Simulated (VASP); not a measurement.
# A VASP study of Co3Sn2S2 (r2SCAN): structure first, properties next, part 5 of 7

What structure and properties does r2SCAN give Co3Sn2S2, and how near are they to the measured ones? The start is a cell from a database of measured crystal structures.

VASP 6.6.1; r2SCAN, spin-polarised from a ferromagnetic start; plane waves and PAW (Co, Sn_d, S).

Still holding for the runs below: The magnetic state follows from one typed start and may not be the lowest.

So far. Step 4 (Band structure (r2SCAN)): There is no gap at this level; the bands overlap by 0.09 eV. Step 5 (Density of states (r2SCAN)): The finer mesh and the other smearing move the Fermi level by -0.00 eV from the 5×5×5 run, a small shift, which tests the Fermi level alone. Of the states within 0.3 eV of the Fermi level, the largest shares in the PAW spheres are Co d 68 % and S p 8 %. The rest lies in smaller channels or between the spheres.

## (6) Vibrations at Γ (r2SCAN)

Zone-centre modes test whether the atoms sit at a minimum within this cell. IBRION = 6 takes the force constants from differences of forces between displaced cells, so the forces must be tight.

Contents of INCAR:

```
SYSTEM = Co3Sn2S2
PREC = Accurate
ENCUT = 400
EDIFF = 1E-08
NELM = 100
ISMEAR = 1
SIGMA = 0.2
LREAL = .FALSE.
ALGO = Normal
METAGGA = R2SCAN
LASPH = .TRUE.
NBANDS = 46
ISPIN = 2
MAGMOM = 0.428 0.428 0.428 -0.046 -0.058 -0.011 -0.011
LMAXMIX = 4
LORBIT = 11
LWAVE = .FALSE.
LCHARG = .FALSE.
KPAR = 4
IBRION = 6
NFREE = 2
POTIM = 0.015
ISIF = 2
NSW = 1
```

Contents of POSCAR:

```
Co3Sn2S2
1.0
    2.6813236735      1.5480629447      4.3361437260
   -2.6813236735      1.5480629447      4.3361437260
    0.0000000000     -3.0961258894      4.3361437260
Co Sn S
3 2 2
Direct
    0.0000000000      0.0000000000      0.5000000000
    0.5000000000      0.0000000000      0.0000000000
    0.0000000000      0.5000000000      0.0000000000
    0.5000000000      0.5000000000      0.5000000000
    0.0000000000      0.0000000000      0.0000000000
    0.2804100339      0.2804100339      0.2804100339
    0.7195899661      0.7195899661      0.7195899661
```

Contents of KPOINTS:

```
Automatic mesh
0
Gamma
7 7 7
0 0 0
```

PAW data sets: Co, Sn_d and S (PBE family, release 64).

Command:

```
$ mpirun -np 4 vasp_std
```

The log of the run:

```text
[... set-up lines as in an earlier step ...]
 entering main loop
       N       E                     dE             d eps       ncg     rms          rms(c)
DAV:   1     0.559811199612E+03    0.55981E+03   -0.25419E+04  8328   0.181E+03
DAV:   2    -0.183509487833E+02   -0.57816E+03   -0.54974E+03  8096   0.490E+02
DAV:   3    -0.115675196744E+03   -0.97324E+02   -0.93320E+02  8732   0.188E+02
DAV:   4    -0.121516886693E+03   -0.58417E+01   -0.57758E+01  9428   0.490E+01
DAV:   5    -0.121711185035E+03   -0.19430E+00   -0.19416E+00 10632   0.852E+00    0.251E+01
DAV:   6    -0.118201136322E+03    0.35100E+01   -0.64220E+01  9036   0.963E+01    0.301E+01
DAV:   7    -0.106789051554E+03    0.11412E+02   -0.25060E+01  9428   0.702E+01    0.833E+00
DAV:   8    -0.107420251265E+03   -0.63120E+00   -0.40672E+00 11356   0.133E+01    0.504E+00
DAV:   9    -0.107309583042E+03    0.11067E+00   -0.46892E-01  9350   0.751E+00    0.145E+00
DAV:  10    -0.107300682181E+03    0.89009E-02   -0.70335E-02 12532   0.223E+00    0.874E-01
DAV:  11    -0.107303387234E+03   -0.27051E-02   -0.15496E-02 10234   0.734E-01    0.465E-01
DAV:  12    -0.107304493226E+03   -0.11060E-02   -0.16734E-03 10976   0.316E-01    0.186E-01
DAV:  13    -0.107304560649E+03   -0.67423E-04   -0.39850E-04  9528   0.180E-01    0.804E-02
DAV:  14    -0.107304611490E+03   -0.50841E-04   -0.57373E-05 10622   0.585E-02    0.437E-02
DAV:  15    -0.107304629645E+03   -0.18156E-04   -0.20698E-05  9894   0.310E-02    0.193E-02
DAV:  16    -0.107304631223E+03   -0.15775E-05   -0.48777E-06  9944   0.157E-02    0.964E-03
DAV:  17    -0.107304630877E+03    0.34587E-06   -0.83509E-07 11542   0.830E-03    0.438E-03
DAV:  18    -0.107304630549E+03    0.32803E-06   -0.39441E-07 10928   0.460E-03    0.204E-03
DAV:  19    -0.107304630398E+03    0.15080E-06   -0.56902E-08  8942   0.193E-03    0.997E-04
DAV:  20    -0.107304630307E+03    0.91515E-07   -0.12592E-08  5706   0.971E-04    0.301E-04
DAV:  21    -0.107304630307E+03   -0.60754E-09   -0.60550E-09  4930   0.530E-04
   1 F= -.10730463E+03 E0= -.10730592E+03  d E =0.386663E-02  mag=     0.9908
 Found     9 degrees of freedom:
 Finite differences POTIM= 0.01500 DOF=   9
 bond charge predicted
       N       E                     dE             d eps       ncg     rms          rms(c)
DAV:   1    -0.107301452750E+03    0.31776E-02   -0.93146E-01 18424   0.321E+00    0.190E-01
DAV:   2    -0.107303771845E+03   -0.23191E-02   -0.12586E-02 21946   0.656E-01    0.137E-01
DAV:   3    -0.107304035732E+03   -0.26389E-03   -0.14221E-03 25630   0.571E-01    0.199E-01
DAV:   4    -0.107303769624E+03    0.26611E-03   -0.59648E-04 25944   0.411E-01    0.640E-02
DAV:   5    -0.107303788776E+03   -0.19153E-04   -0.15870E-04 24726   0.122E-01    0.415E-02
DAV:   6    -0.107303776049E+03    0.12728E-04   -0.93504E-05 24442   0.110E-01    0.182E-02
DAV:   7    -0.107303776666E+03   -0.61700E-06   -0.10300E-05 25268   0.324E-02    0.587E-03
DAV:   8    -0.107303776464E+03    0.20160E-06   -0.80272E-07 24616   0.649E-03    0.321E-03
DAV:   9    -0.107303776426E+03    0.37875E-07   -0.36281E-07 20334   0.374E-03    0.931E-04
DAV:  10    -0.107303776420E+03    0.58662E-08   -0.25053E-08 17414   0.114E-03
   2 F= -.10730378E+03 E0= -.10730507E+03  d E =0.387502E-02  mag=     0.9908
[... from here on, the cycles between the ionic steps are left out ...]
   3 F= -.10730378E+03 E0= -.10730507E+03  d E =0.387502E-02  mag=     0.9908
   4 F= -.10730270E+03 E0= -.10730399E+03  d E =0.387381E-02  mag=     0.9908
   5 F= -.10730270E+03 E0= -.10730399E+03  d E =0.387380E-02  mag=     0.9908
   6 F= -.10730344E+03 E0= -.10730473E+03  d E =0.386903E-02  mag=     0.9908
   7 F= -.10730344E+03 E0= -.10730473E+03  d E =0.386901E-02  mag=     0.9908
   8 F= -.10730372E+03 E0= -.10730501E+03  d E =0.387004E-02  mag=     0.9908
   9 F= -.10730372E+03 E0= -.10730501E+03  d E =0.387004E-02  mag=     0.9908
  10 F= -.10730435E+03 E0= -.10730564E+03  d E =0.386500E-02  mag=     0.9908
  11 F= -.10730435E+03 E0= -.10730564E+03  d E =0.386498E-02  mag=     0.9908
  12 F= -.10730418E+03 E0= -.10730547E+03  d E =0.386937E-02  mag=     0.9908
  13 F= -.10730418E+03 E0= -.10730547E+03  d E =0.386935E-02  mag=     0.9908
  14 F= -.10730353E+03 E0= -.10730482E+03  d E =0.387329E-02  mag=     0.9908
  15 F= -.10730353E+03 E0= -.10730482E+03  d E =0.387329E-02  mag=     0.9908
  16 F= -.10730335E+03 E0= -.10730464E+03  d E =0.387816E-02  mag=     0.9908
  17 F= -.10730335E+03 E0= -.10730464E+03  d E =0.387818E-02  mag=     0.9908
  18 F= -.10730301E+03 E0= -.10730423E+03  d E =0.365036E-02  mag=     0.9901
 Finite differences progress:
  Degree of freedom:   9/  9
  Displacement:        1/  2
  Total:              17/ 18
 bond charge predicted
       N       E                     dE             d eps       ncg     rms          rms(c)
DAV:   1    -0.107292417707E+03    0.10593E-01   -0.84102E-01  8096   0.293E+00    0.519E-01
DAV:   2    -0.107302587343E+03   -0.10170E-01   -0.92476E-02  9892   0.168E+00    0.295E-01
DAV:   3    -0.107302660491E+03   -0.73148E-04   -0.43497E-03 11126   0.658E-01    0.191E-01
DAV:   4    -0.107302404183E+03    0.25631E-03   -0.87284E-04 10334   0.370E-01    0.135E-01
DAV:   5    -0.107302401886E+03    0.22976E-05   -0.60334E-04  9328   0.126E-01    0.477E-02
DAV:   6    -0.107302405579E+03   -0.36938E-05   -0.13185E-04  8840   0.577E-02    0.284E-02
DAV:   7    -0.107302403252E+03    0.23272E-05   -0.56429E-06 12148   0.156E-02    0.223E-02
DAV:   8    -0.107302400483E+03    0.27693E-05   -0.21847E-05  9104   0.197E-02    0.655E-03
DAV:   9    -0.107302401262E+03   -0.77968E-06   -0.61928E-06  8918   0.122E-02    0.593E-03
DAV:  10    -0.107302401375E+03   -0.11225E-06   -0.24854E-07  9520   0.253E-03    0.465E-03
DAV:  11    -0.107302401422E+03   -0.47296E-07   -0.62829E-08  8778   0.122E-03    0.258E-03
DAV:  12    -0.107302401487E+03   -0.65076E-07   -0.55002E-08  8270   0.990E-04    0.612E-04
DAV:  13    -0.107302401487E+03   -0.30377E-09   -0.64261E-09  4740   0.534E-04
  19 F= -.10730240E+03 E0= -.10730377E+03  d E =0.411604E-02  mag=     0.9915
 Finite differences progress:
  Degree of freedom:   9/  9
  Displacement:        2/  2
  Total:              18/ 18
```

Wall time 64 min (4 MPI ranks of Intel Xeon 6975P-C (Granite Rapids), shared host); peak memory 5.6 GiB; 4.2 h of CPU time.

OUTCAR, selected parts (step 6):

```text
   k-points           NKPTS =     44   k-points in BZ     NKDIM =     44   number of bands    NBANDS=     46

   NELECT =      67.0000    total number of electrons

 E-fermi :   9.7023

 spin component 1
 k-point     1 :       0.0000    0.0000    0.0000
  band No.  band energies     occupation
    ...
     32       8.7283      1.00000
     33       8.7283      1.00000
     34       9.0733      1.00004
     35       9.6815      0.58744
     36       9.6815      0.58744
     37       9.9481     -0.03545
     38      10.6089     -0.00000
     39      13.3858     -0.00000
     40      13.3858     -0.00000
     41      13.8355      0.00000
    ...

 k-point     2 :       0.1429   -0.0000    0.0000
  band No.  band energies     occupation
    ...
     30       8.3128      1.00000
     31       8.4531      1.00000
     32       8.7500      1.00000
     33       8.7843      1.00000
     34       9.1780      1.00066
     35       9.7424      0.33412
     36       9.7855      0.17925
     37      10.4399     -0.00000
     38      10.7363     -0.00000
     39      12.9769     -0.00000
    ...

  Total        0.0613628      0.0613628      0.3064162      0.0000000      0.0000000     -0.0000000
  in kB        0.9103798      0.9103798      4.5460007      0.0000000      0.0000000     -0.0000000
  external PRESSURE =       2.1222534 kB  Pullay stress =       0.0000000 kB

 POSITION                                       TOTAL-FORCE (eV/Angst)
 -----------------------------------------------------------------------------------
      0.00000     -1.54806      2.16807         0.000000     -0.044909     -0.060903
      1.34066      0.77403      2.16807         0.038893      0.022455     -0.060903
     -1.34066      0.77403      2.16807        -0.038893      0.022455     -0.060903
      0.00000      0.00000      6.50422         0.000000     -0.000000     -0.013538
      0.00000      0.00000      0.00000         0.000000     -0.000000     -0.014315
      0.00000      0.00000      3.63269         0.000000     -0.000000      0.280632
      0.00000      0.00000      9.36074         0.000000     -0.000000     -0.070069
 -----------------------------------------------------------------------------------
    total drift:                               -0.000000      0.000000     -0.000059

  FREE ENERGIE OF THE ION-ELECTRON SYSTEM (eV)
  ---------------------------------------------------
  free  energy   TOTEN  =      -107.3024014874 eV

  energy  without entropy=     -107.3065175310  energy(sigma->0) =     -107.30377350

 Eigenvectors and eigenvalues of the dynamical matrix
 ----------------------------------------------------

   1 f  =   12.820380 THz    80.552826 2PiTHz  427.641859 cm-1    53.020809 meV
             X         Y         Z           dx          dy          dz
      0.000000 -1.548063  2.168072    -0.000000   -0.301885   -0.243069
      1.340662  0.774031  2.168072     0.261440    0.150942   -0.243069
     -1.340662  0.774031  2.168072    -0.261440    0.150942   -0.243069
      0.000000  0.000000  6.504216     0.000000   -0.000000   -0.014526
      0.000000  0.000000  0.000000     0.000000   -0.000000   -0.015703
      0.000000  0.000000  3.647695    -0.000000    0.000000    0.523876
      0.000000  0.000000  9.360737    -0.000000    0.000000    0.523876

   2 f  =   12.479481 THz    78.410890 2PiTHz  416.270668 cm-1    51.610962 meV
             X         Y         Z           dx          dy          dz
      0.000000 -1.548063  2.168072    -0.000000    0.000000    0.000000
      1.340662  0.774031  2.168072    -0.000000   -0.000000    0.000000
     -1.340662  0.774031  2.168072     0.000000   -0.000000    0.000000
      0.000000  0.000000  6.504216     0.000000   -0.000000    0.000000
      0.000000  0.000000  0.000000     0.000000   -0.000000    0.000000
      0.000000  0.000000  3.647695    -0.000000    0.000000    0.707107
      0.000000  0.000000  9.360737    -0.000000    0.000000   -0.707107

[...]
0.000000  0.000000  0.000000     0.000000   -0.000000    0.171366
      0.000000  0.000000  3.647695    -0.000000    0.000000    0.286782
      0.000000  0.000000  9.360737    -0.000000    0.000000    0.286782

   8 f  =    7.432996 THz    46.702893 2PiTHz  247.938069 cm-1    30.740389 meV
             X         Y         Z           dx          dy          dz
      0.000000 -1.548063  2.168072    -0.000009    0.312005   -0.056116
      1.340662  0.774031  2.168072     0.433082   -0.438107    0.028059
     -1.340662  0.774031  2.168072    -0.433080   -0.438118    0.028057
      0.000000  0.000000  6.504216     0.000003    0.216624    0.000000
      0.000000  0.000000  0.000000    -0.000001   -0.040372   -0.000000
      0.000000  0.000000  3.647695     0.000003    0.212568   -0.000000
      0.000000  0.000000  9.360737     0.000003    0.212568   -0.000000

   9 f  =    7.432996 THz    46.702893 2PiTHz  247.938069 cm-1    30.740389 meV
             X         Y         Z           dx          dy          dz
      0.000000 -1.548063  2.168072    -0.688152   -0.000004    0.000001
      1.340662  0.774031  2.168072     0.061960    0.433086    0.048597
     -1.340662  0.774031  2.168072     0.061971   -0.433075   -0.048598
      0.000000  0.000000  6.504216     0.216624   -0.000003   -0.000000
      0.000000  0.000000  0.000000    -0.040372    0.000001    0.000000
      0.000000  0.000000  3.647695     0.212568   -0.000003    0.000000
      0.000000  0.000000  9.360737     0.212568   -0.000003    0.000000

  10 f  =    5.371467 THz    33.749922 2PiTHz  179.172848 cm-1    22.214592 meV
             X         Y         Z           dx          dy          dz
      0.000000 -1.548063  2.168072    -0.000000    0.093132    0.275481
      1.340662  0.774031  2.168072    -0.080655   -0.046566    0.275481
     -1.340662  0.774031  2.168072     0.080655   -0.046566    0.275481
      0.000000  0.000000  6.504216     0.000000   -0.000000   -0.073143
      0.000000  0.000000  0.000000     0.000000   -0.000000   -0.778608
      0.000000  0.000000  3.647695    -0.000000   -0.000000    0.259546
      0.000000  0.000000  9.360737    -0.000000   -0.000000    0.259546

  11 f  =    4.940866 THz    31.044374 2PiTHz  164.809533 cm-1    20.433769 meV
             X         Y         Z           dx          dy          dz
      0.000000 -1.548063  2.168072     0.000000   -0.088764    0.720174
      1.340662  0.774031  2.168072    -0.033936   -0.029982   -0.360078
     -1.340662  0.774031  2.168072     0.033938   -0.029983   -0.360096
      0.000000  0.000000  6.504216     0.000002   -0.171884   -0.000000
      0.000000  0.000000  0.000000     0.000000   -0.033534   -0.000000
      0.000000  0.000000  3.647695    -0.000004    0.299478    0.000000
      0.000000  0.000000  9.360737    -0.000004    0.299478    0.000000

  12 f  =    4.940866 THz    31.044374 2PiTHz  164.809533 cm-1    20.433769 meV
             X         Y         Z           dx          dy          dz
      0.000000 -1.548063  2.168072    -0.010389   -0.000001    0.000010
      1.340662  0.774031  2.168072    -0.069171   -0.033938   -0.623694
     -1.340662  0.774031  2.168072    -0.069170    0.033937    0.623684
      0.000000  0.000000  6.504216    -0.171884   -0.000002    0.000000
    [... 90 further lines ...]
      0.000000  0.000000  0.000000     0.000000    0.000000   -0.496227
      0.000000  0.000000  3.647695     0.000000    0.000000   -0.258286
      0.000000  0.000000  9.360737     0.000000    0.000000   -0.258286

 ELASTIC MODULI CONTR FROM IONIC RELAXATION (kBar)
 Direction    XX          YY          ZZ          XY          YZ          ZX
 --------------------------------------------------------------------------------
 XX        -235.0462    -99.0155   -267.9061     -0.0000    140.4941      0.0000
 YY         -99.0155   -235.0462   -267.9061     -0.0000   -140.4941      0.0000
 ZZ        -267.9061   -267.9061   -429.7031     -0.0000     -0.0000      0.0000
 XY          -0.0000     -0.0000     -0.0000    -68.0153     -0.0000    140.4928
 YZ         140.4941   -140.4941     -0.0000     -0.0000   -290.2080      0.0000
 ZX           0.0000      0.0000      0.0000    140.4928      0.0000   -290.2027
 --------------------------------------------------------------------------------

 magnetization (x)
# of ion       s       p       d       tot
------------------------------------------
    1       -0.001  -0.015   0.439   0.423
    2       -0.001  -0.015   0.439   0.423
    3       -0.001  -0.015   0.439   0.423
    4        0.010  -0.044  -0.010  -0.044
    5        0.004  -0.051  -0.010  -0.057
    6       -0.002  -0.009   0.000  -0.011
    7       -0.002  -0.009   0.000  -0.011
--------------------------------------------------
tot          0.008  -0.157   1.296   1.147

[... 7 parts as in an earlier step ...]

[... 14 further parts left out ...]
```

The last energy, forces, stress and levels in OUTCAR belong to the last displaced cell, not to the cell of POSCAR.

Numbers from this step:

```yaml
bands: 46
pressure_of_the_cell: -0.08283 GPa
largest_force_of_the_cell: 0.01970 eV/Å
```

The modes at Γ (shares of kinetic energy by element, %):

```
mode  frequency (cm⁻¹)  symmetry  Co %  Sn %  S %
   1              -0.6  acoustic    37    50   13
   2              -0.4  acoustic    37    50   13
   3              -0.4  acoustic    37    50   13
   4              84.3       A2u    13    85    2
   5             108.3        Eu    10    88    2
   6             108.3        Eu    10    88    2
   7             119.7       A1u   100     0    0
   8             157.8        Eu    38    54    8
   9             157.8        Eu    38    54    8
  10             164.8        Eu    79     3   18
  11             164.8        Eu    79     3   18
  12             179.2       A2u    25    61   13
  13             247.9        Eu    86     5    9
  14             247.9        Eu    86     5    9
  15             270.0       A2u    80     3   16
  16             320.7        Eg     0     0  100
  17             320.7        Eg     0     0  100
  18             395.0        Eu    50     0   50
  19             395.0        Eu    50     0   50
  20             416.3       A1g     0     0  100
  21             427.6       A2u    45     0   55
```

Displacements in mode 4 (84.3 cm⁻¹), the largest set to 1:
```
Co1  0.00 -0.07  0.33
Co2  0.06  0.04  0.33
Co3 -0.06  0.04  0.33
Sn4  0.00  0.00 -1.00
Sn5  0.00  0.00  0.40
S6   0.00  0.00  0.22
S7   0.00  0.00  0.22
```

Displacements in mode 19 (395.0 cm⁻¹), the largest set to 1:
```
Co1  0.00 -0.69 -0.50
Co2 -0.31 -0.15  0.25
Co3  0.31 -0.15  0.25
Sn4  0.00 -0.02  0.00
Sn5  0.00 -0.03  0.00
S6   0.00  1.00  0.00
S7   0.00  1.00  0.00
```

The three acoustic modes lie within 0.6 cm⁻¹ of zero, and all others are real. By the characters of their eigenvectors the optical modes sort into (cm⁻¹) Raman active: Eg 321, A1g 416; infrared active: A2u 84, Eu 108, Eu 158, Eu 165, A2u 179, Eu 248, A2u 270, Eu 395, A2u 428; silent: A1u 120. With a centre of inversion no mode is active in both.

(Part 5 of 7 ends here.)

[Lines on the potential files, build, host, timing and source positions are cut from VASP's logs without a mark.]

[Logs are printed without paths, hosts, clocks, repeated set-up lines and the standing remarks that a program may print on its own settings, such as how far it seeks lower states.]

[Hosts, paths, dates, database ids (printed as entryN), source tags and the programs' standing remarks are cut or masked in the printed files.]

[A measured line is paired with the nearest computed mode of its activity, which favours agreement.]

[In band tables of VASP the shares of atoms and orbitals are scaled to a sum of 1 inside the atoms' spheres.]
